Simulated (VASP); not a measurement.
# LaAlH6 (R-3m) in VASP: single point with PBEsol

Aim: the single point of LaAlH6 with PBEsol.

All numbers are computed with VASP 6.6.1; they aren't measurements. Logs are shortened: lines on timing, memory, paths and dates and some standing lists are left out, and cuts for length are marked.

## Step 1: The structure

The structure is trigonal, space group R-3m (No. 166). The conventional cell has a = 6.516 Å, b = 6.516 Å, c = 6.291 Å, α = 90.00°, β = 90.00°, γ = 120.00°. Around La (site symmetry -3m) lie 12 H at 2.44 Å. Around Al (site symmetry -3m) lie 6 H at 1.72 Å. H (site symmetry m) is surrounded by 1 Al at 1.72 Å.

The cell comes from a database or a generator and needn't be the stable form of this composition.

## Step 2: Single point, PBEsol

Input file INCAR:

```
SYSTEM = LaAlH6
  ALGO = Normal
  EDIFF = 1E-7
  ENCUT = 520
  GGA = PS
  ISIF = 2
  ISMEAR = 0
  LASPH = .True.
  LCHARG = .False.
  LREAL = .False.
  LUSENCCL = .False.
  LWAVE = .False.
  NBANDS = 20
  NELM = 80
  PREC = Accurate
  SIGMA = 0.01
```

Input file KPOINTS:

```
k-points
0
Gamma
  2 2 2
  0 0 0
```

Input file POSCAR:

```
LaAlH6
1.0
    3.2580004586      1.8810074418      2.0971302882
   -3.2580004586      1.8810074418      2.0971302882
    0.0000000000     -3.7620148836      2.0971302882
La Al H
1 1 6
Direct
    0.5000000000      0.5000000000      0.5000000000
    0.0000000000      0.0000000000      0.0000000000
    0.9399501200      0.2918228700      0.2918228700
    0.2918228700      0.9399501200      0.2918228700
    0.2918228700      0.2918228700      0.9399501200
    0.0600498800      0.7081771300      0.7081771300
    0.7081771300      0.0600498800      0.7081771300
    0.7081771300      0.7081771300      0.0600498800
```

Potentials or basis: VASP PAW PBE potentials, release 64 (La, Al, H).

Started as:

```bash
cat potpaw_PBE.64/La/POTCAR potpaw_PBE.64/Al/POTCAR potpaw_PBE.64/H/POTCAR > POTCAR
mpirun -np 1 vasp_std > vasp.out
```

OUTCAR:

```text
SYSTEM = LaAlH6
   EDIFF = 1E-7
   ENCUT = 520
   GGA = PS
   ISIF = 2
   ISMEAR = 0
   LASPH = .True.
   LREAL = .False.
   NELM = 80
   PREC = Accurate

 ion  position               nearest neighbor table
   1  0.500  0.500  0.500-   2 3.15   2 3.15
   2  0.000  0.000  0.000-   3 1.72   4 1.72   6 1.72   7 1.72   5 1.72   8 1.72   1 3.15   1 3.15

   3  0.940  0.292  0.292-   2 1.72
   4  0.292  0.940  0.292-   2 1.72
   5  0.292  0.292  0.940-   2 1.72
   6  0.060  0.708  0.708-   2 1.72
   7  0.708  0.060  0.708-   2 1.72
   8  0.708  0.708  0.060-   2 1.72

  LATTYP: Found a trigonal (rhomboedric) cell.
 ALAT       =     4.3070536832
 COS(alpha) =    -0.1443838182

  Lattice vectors:

 A1 = (   3.2580004586,   1.8810074418,   2.0971302882)
 A2 = (  -3.2580004586,   1.8810074418,   2.0971302882)
 A3 = (   0.0000000000,  -3.7620148836,   2.0971302882)

Analysis of symmetry for initial positions (statically):
=====================================================================
 Subroutine PRICEL returns:
 Original cell was already a primitive cell.

 Routine SETGRP: Setting up the symmetry group for a
 trigonal (rhombohedral) supercell.

 Subroutine GETGRP returns: Found 12 space group operations
 (whereof 12 operations were pure point group operations)
 out of a pool of 12 trial point group operations.

The static configuration has the point symmetry D_3d.

Analysis of symmetry for dynamics (positions and initial velocities):
=====================================================================
 Subroutine PRICEL returns:
 Original cell was already a primitive cell.

 Routine SETGRP: Setting up the symmetry group for a
 trigonal (rhombohedral) supercell.

 Subroutine GETGRP returns: Found 12 space group operations
 (whereof 12 operations were pure point group operations)
 out of a pool of 12 trial point group operations.

The dynamic configuration has the point symmetry D_3d.

 Subroutine INISYM returns: Found 12 space group operations
 (whereof 12 operations are pure point group operations),
 and found     1 'primitive' translations

----------------------------------------------------------------------------------------

                                     Primitive cell

  volume of cell :      77.1114

  direct lattice vectors                    reciprocal lattice vectors
     3.258000459  1.881007442  2.097130288     0.153468364  0.088605001  0.158947365
    -3.258000459  1.881007442  2.097130288    -0.153468364  0.088605001  0.158947365
     0.000000000 -3.762014884  2.097130288     0.000000000 -0.177210002  0.158947365

  length of vectors
     4.307053683  4.307053683  4.307053683     0.238049679  0.238049679  0.238049679

  position of ions in fractional coordinates (direct lattice)
     0.500000000  0.500000000  0.500000000
     0.000000000  0.000000000  0.000000000
     0.939950120  0.291822870  0.291822870
     0.291822870  0.939950120  0.291822870
     0.291822870  0.291822870  0.939950120
     0.060049880  0.708177130  0.708177130
     0.708177130  0.060049880  0.708177130
     0.708177130  0.708177130  0.060049880

  ion indices of the primitive-cell ions
   primitive index   ion index
                 1           1
                 2           2
                 3           3
                 4           4
                 5           5
                 6           6
                 7           7
                 8           8

----------------------------------------------------------------------------------------

 KPOINTS: k-points

Automatic generation of k-mesh.
 Grid dimensions read from file:
 generate k-points for:    2    2    2

 Generating k-lattice:

  Cartesian coordinates                     Fractional coordinates (reciprocal lattice)
     0.076734182  0.044302501  0.079473682     0.500000000 -0.000000000  0.000000000
    -0.076734182  0.044302501  0.079473682    -0.000000000  0.500000000  0.000000000
     0.000000000 -0.088605001  0.079473682     0.000000000  0.000000000  0.500000000

  Length of vectors
     0.119024840  0.119024840  0.119024840

  Shift w.r.t. Gamma in fractional coordinates (k-lattice)
     0.000000000  0.000000000  0.000000000

 Subroutine IBZKPT returns following result:
 ===========================================

 Found      4 irreducible k-points:

 Following reciprocal coordinates:
            Coordinates               Weight
  0.000000  0.000000  0.000000      1.000000
  0.500000  0.000000  0.000000      3.000000
  0.500000  0.500000  0.000000      3.000000
  0.500000  0.500000  0.500000      1.000000
   k-points           NKPTS =      4   k-points in BZ     NKDIM =      4   number of bands    NBANDS=     20
   number of dos      NEDOS =    301   number of ions     NIONS =      8
   total plane-waves  NPLWV =  32768
   dimension x,y,z NGX =    32 NGY =   32 NGZ =   32
   dimension x,y,z NGXF=    64 NGYF=   64 NGZF=   64
   ions per type =               1   1   6
   NGX,Y,Z   is equivalent  to a cutoff of  12.35, 12.35, 12.35 a.u.
   NGXF,Y,Z  is equivalent  to a cutoff of  24.70, 24.70, 24.70 a.u.
 SYSTEM =  LaAlH6
   PREC   = accura    normal or accurate (medium, high low for compatibility)
   ISTART =      0    job   : 0-new  1-cont  2-samecut
   ICHARG =      2    charge: 1-file 2-atom 10-const
   ISPIN  =      1    spin polarized calculation?
   LNONCOLLINEAR =      F non collinear calculations
   LSORBIT =      F    spin-orbit coupling
   LASPH  =      T    aspherical Exc in radial PAW
   ENCUT  =  520.0 eV  38.22 Ry    6.18 a.u.   8.01  8.01  8.01*2*pi/ulx,y,z
   NELM   =     80;   NELMIN=  2; NELMDL= -5     # of ELM steps
   EDIFF  = 0.1E-06   stopping-criterion for ELM
   LREAL  =      F    real-space projection
   EDIFFG = 0.1E-05   stopping-criterion for IOM
   NSW    =      0    number of steps for IOM
   IBRION =     -1    ionic relax: 0-MD 1-quasi-New 2-CG
   NFREE  =      0    steps in history (QN), initial steepest desc. (CG)
   ISIF   =      2    stress and relaxation
   ISYM   =      2    0-nonsym 1-usesym 2-fastsym
   POTIM  = 0.5000    time-step for ionic-motion
   TEBEG  =    0.0;   TEEND  =   0.0 temperature during run
   PSTRESS=    0.0 pullay stress
   NELECT =      20.0000    total number of electrons
   NUPDOWN=      -1.0000    fix difference up-down
   EMIN   =  10.00;   EMAX   =-10.00  energy-range for DOS
   EFERMI =   0.00;   METHOD = LEGACY
   ISMEAR =     0;   SIGMA  =   0.01  broadening in eV -4-tet -1-fermi 0-gaus
   EFERMI_NEDOS =   21; number of points for ismear=-14 and -15
   IALGO  =     38    algorithm
   IMIX   =      4    mixing-type and parameters
     AMIX     =   0.40;   BMIX     =  1.00
     AMIX_MAG =   1.60;   BMIX_MAG =  1.00
  volume/ion in A,a.u.               =       9.64        65.05
  Fermi-wavevector in a.u.,A,eV,Ry     =   1.044028  1.972926 14.830269  1.089994
  Thomas-Fermi vector in A             =   2.178763
   LORBIT       =      0    0 simple, 1 ext, 2 COOP (PROOUT), +10 PAW based schemes
   GGA     = PS    functional components
   LHFCALC =     F    Hartree Fock is set to
   AEXX    =    0.0000 exact exchange contribution
   IVDW    =     0    specifies the selected vdW correction
   LEPSILON=     F    determine dielectric tensor
   LRPA    =     F    only Hartree local field effects (RPA)
 non-spin polarized calculation
 Gauss-broadening in eV      SIGMA  =   0.01
  energy-cutoff  :      520.00
  volume of cell :       77.11
 maximum number of plane-waves:      2126
   NGX = 17   NGY = 17   NGZ = 17

 number of electron      20.0000000 magnetization

 Free energy of the ion-electron system (eV)
  ---------------------------------------------------
  ext. energy  EPLUGINS =         0.00000000
  ---------------------------------------------------
  free energy    TOTEN  =       -31.55895483 eV

  energy without entropy =      -31.55895483  energy(sigma->0) =      -31.55895483

 E-fermi :   3.7792     XC(G=0):  -9.6095

 val. band max:        3.6983464545   @ k =   0.5000   0.0000   0.0000
 cond. band min:       5.9510328434   @ k =   0.0000   0.0000   0.0000
 fundamental gap:      2.2526863889
 Fermi energy:         3.7791533479

 k-point     1 :       0.0000    0.0000    0.0000
  band No.  band energies     occupation
      1     -27.4839      2.00000
      2     -11.3420      2.00000
      3     -11.1078      2.00000
      4     -11.1078      2.00000
      5      -4.1111      2.00000
      6       1.3871      2.00000
[... 12 lines left out ...]
     19       7.8405      0.00000
     20       7.8405      0.00000

 k-point     2 :       0.5000    0.0000    0.0000
  band No.  band energies     occupation
      1     -27.4668      2.00000
      2     -11.6137      2.00000
      3     -11.1977      2.00000
      4     -11.0886      2.00000
      5      -2.2609      2.00000
      6      -1.3701      2.00000
[... 12 lines left out ...]
     19       8.1383      0.00000
     20       8.7041      0.00000

 k-point     3 :       0.5000    0.5000    0.0000
  band No.  band energies     occupation
      1     -27.4509      2.00000
      2     -11.5290      2.00000
      3     -11.4928      2.00000
      4     -11.1104      2.00000
      5      -2.6788      2.00000
      6       0.4198      2.00000
[... 12 lines left out ...]
     19       8.4430      0.00000
     20       9.0739      0.00000

 k-point     4 :       0.5000    0.5000    0.5000
  band No.  band energies     occupation
      1     -27.4354      2.00000
      2     -11.4774      2.00000
      3     -11.4430      2.00000
      4     -11.4430      2.00000
      5      -1.3055      2.00000
      6      -0.5546      2.00000
[... 12 lines left out ...]
     19       8.9831      0.00000
     20       9.2889      0.00000

------------------------ aborting loop because EDIFF is reached ----------------------------------------

  FORCE on cell =-STRESS in cart. coord.  units (eV):
  Direction    XX          YY          ZZ          XY          YZ          ZX
  --------------------------------------------------------------------------------------
  -------------------------------------------------------------------------------------
  Total       -0.1247312     -0.1247312      0.6047757      0.0000000      0.0000000      0.0000000
  in kB       -2.5915969     -2.5915969     12.5656976      0.0000000      0.0000000      0.0000000
  external PRESSURE =       2.4608346 kB  Pullay stress =       0.0000000 kB

 VOLUME and BASIS-vectors are now :
 -----------------------------------------------------------------------------
  energy-cutoff  :      520.00
  volume of cell :       77.11
      direct lattice vectors                 reciprocal lattice vectors
     3.258000459  1.881007442  2.097130288     0.153468364  0.088605001  0.158947365
    -3.258000459  1.881007442  2.097130288    -0.153468364  0.088605001  0.158947365
     0.000000000 -3.762014884  2.097130288     0.000000000 -0.177210002  0.158947365

 POSITION                                       TOTAL-FORCE (eV/Angst)
 -----------------------------------------------------------------------------------
      0.00000      0.00000      3.14570        -0.000000      0.000000     -0.000000
      0.00000      0.00000      0.00000         0.000000      0.000000     -0.000000
      2.11160      1.21913      3.19518        -0.046832     -0.027039      0.084075
     -2.11160      1.21913      3.19518         0.046832     -0.027039      0.084075
      0.00000     -2.43826      3.19518         0.000000      0.054077      0.084075
     -2.11160     -1.21913      3.09621         0.046832      0.027039     -0.084075
      2.11160     -1.21913      3.09621        -0.046832      0.027039     -0.084075
      0.00000      2.43826      3.09621         0.000000     -0.054077     -0.084075
 -----------------------------------------------------------------------------------
    total drift:                                0.000000      0.000000     -0.000000

  FREE ENERGIE OF THE ION-ELECTRON SYSTEM (eV)
  ---------------------------------------------------
  free  energy   TOTEN  =       -31.5589548346 eV

  energy  without entropy=      -31.5589548346  energy(sigma->0) =      -31.55895483
```

It took 14 s on 1 × NVIDIA H100 80GB with 1 thread of Intel Xeon Platinum 8481C at 2.70GHz (Sapphire Rapids), shared host; peak memory 1.2 GiB.

What came out:

```yaml
Free_energy: -31.5590 eV
Pressure: 0.2 GPa
Largest_force: 0.100 eV/Å
Band_gap_on_the_k_mesh: 2.25 eV, indirect (least direct gap 3.00 eV)
```

Forces in eV/Å, atoms in the order of the input:
```
La   0.000  0.000  0.000
Al   0.000  0.000  0.000
H   -0.047 -0.027  0.084
H    0.047 -0.027  0.084
H    0.000  0.054  0.084
H    0.047  0.027 -0.084
H   -0.047  0.027 -0.084
H    0.000 -0.054 -0.084
```

Caveat: the k mesh is coarse (spacing up to 0.75 Å⁻¹), so the values aren't converged; the PAW data sets were made with another functional, which shifts forces and pressure a little; spin-orbit coupling is left out, which moves the levels of the heavy elements. A k mesh can miss the band edges.
